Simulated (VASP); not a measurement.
```xyz
8
Lattice="-2.9600 2.9600 5.5398 2.9600 -2.9600 5.5398 2.9600 2.9600 -5.5398" Properties=species:S:1:pos:R:3 pbc="T T T"
Ga     0.0000     0.0000     5.5398
Ga     2.9600     0.0000     2.7699
Ag     0.0000     0.0000     0.0000
Ag     0.0000     2.9600     2.7699
Se     1.3308     1.4800     6.9248
Se     1.4800    -1.3308     4.1549
Se     1.6292     1.4800     1.3850
Se     1.4800     4.2908    -1.3850
```

The numbers are results of PBEsol GGA, VASP's PBE PAW potentials (set 64) (plane waves; VASP), not measurements. Run with 400 eV cut-off, Gaussian smearing of 0.050 eV, potentials Ga_d Ag Se.

**Question.** Give the energies of bands 28 to 41 at the high-symmetry points, in eV from the valence-band maximum.

**Answer.** 
| band | Γ | X | P | N | M | S | R |
|---|---|---|---|---|---|---|---|
| 28 | -3.31 | -3.21 | -3.31 | -3.07 | -3.27 | -3.08 | -3.19 |
| 29 | -2.97 | -2.60 | -2.39 | -3.04 | -2.96 | -2.78 | -2.67 |
| 30 | -2.58 | -2.60 | -2.39 | -2.75 | -2.96 | -2.56 | -2.67 |
| 31 | -2.09 | -1.53 | -1.57 | -2.24 | -1.52 | -2.41 | -1.79 |
| 32 | -2.01 | -1.53 | -1.57 | -1.77 | -1.52 | -2.01 | -1.79 |
| 33 | -2.01 | -0.92 | -0.96 | -1.73 | -1.48 | -1.67 | -0.98 |
| 34 | -0.24 | -0.92 | -0.96 | -1.51 | -1.48 | -1.59 | -0.98 |
| 35 | -0.24 | -0.54 | -0.76 | -1.00 | -0.97 | -0.77 | -0.72 |
| 36 | 0.00 | -0.54 | -0.76 | -0.49 | -0.97 | -0.42 | -0.72 |
| 37 | 0.24 | 1.50 | 1.92 | 2.25 | 2.38 | 2.28 | 1.79 |
| 38 | 2.27 | 1.50 | 1.92 | 2.73 | 2.38 | 2.57 | 1.79 |
| 39 | 2.82 | 3.41 | 3.06 | 3.48 | 2.53 | 2.77 | 3.78 |
| 40 | 4.28 | 3.41 | 3.06 | 4.28 | 2.53 | 3.65 | 3.78 |
| 41 | 4.28 | 4.82 | 4.83 | 4.39 | 3.32 | 4.26 | 4.18 |

The gap is direct, 0.24 eV, from the valence maximum at Γ to the conduction minimum at Γ.

Measured: gap 1.83 eV (computed value off by -1.59 eV), as given by Arghya Ghosh et al., Physical Review B (2024), arXiv:2401.16805.

The compound is AgGaSe2 in the chalcopyrite structure. It was relaxed first.
